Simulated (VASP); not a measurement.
A run of VASP 6.6.1 is set up as follows.

The input INCAR:

```
SYSTEM = NbRu
PREC = Accurate
ENCUT = 520
EDIFF = 1E-8
ISMEAR = -1
SIGMA = 0.03
LREAL = .FALSE.
LASPH = .TRUE.
NELM = 100
ALGO = Normal
ISIF = 2
LWAVE = .FALSE.
LCHARG = .FALSE.
GGA = PS
LEFG = .TRUE.
NBANDS = 20
```

KPOINTS

```
Automatic mesh
0
G
  11 11 11
  0 0 0
```

File POSCAR:

```
NbRu
1.0
    3.2050867072      0.0000000000      0.0000000000
    0.0000000000      3.2050867072      0.0000000000
    0.0000000000      0.0000000000      3.2050867072
Nb Ru
1 1
Direct
    0.0000000000      0.0000000000      0.0000000000
    0.5000000000      0.5000000000      0.5000000000
```

Potentials or basis: VASP PAW PBE potentials, release 64 (Nb_sv, Ru_pv).

Command:

```console
$ cat potpaw_PBE.64/Nb_sv/POTCAR potpaw_PBE.64/Ru_pv/POTCAR > POTCAR
$ mpirun -np 1 vasp_std > vasp.out
```

Q: What does it give for the band gap on the k mesh?

A: Zero (an odd number of electrons rules out a gap without spin polarisation).

Q: Predict the pressure.

A: -14.2 GPa.

Caveat: the cell stands under tension; the PAW data sets were made with another functional, which shifts forces and pressure a little.

Cost: the VASP run behind this (2 atoms in its input) took 34 s of wall time on one MPI rank of Intel Xeon 8259CL. The host was shared with other jobs, which can slow a run.
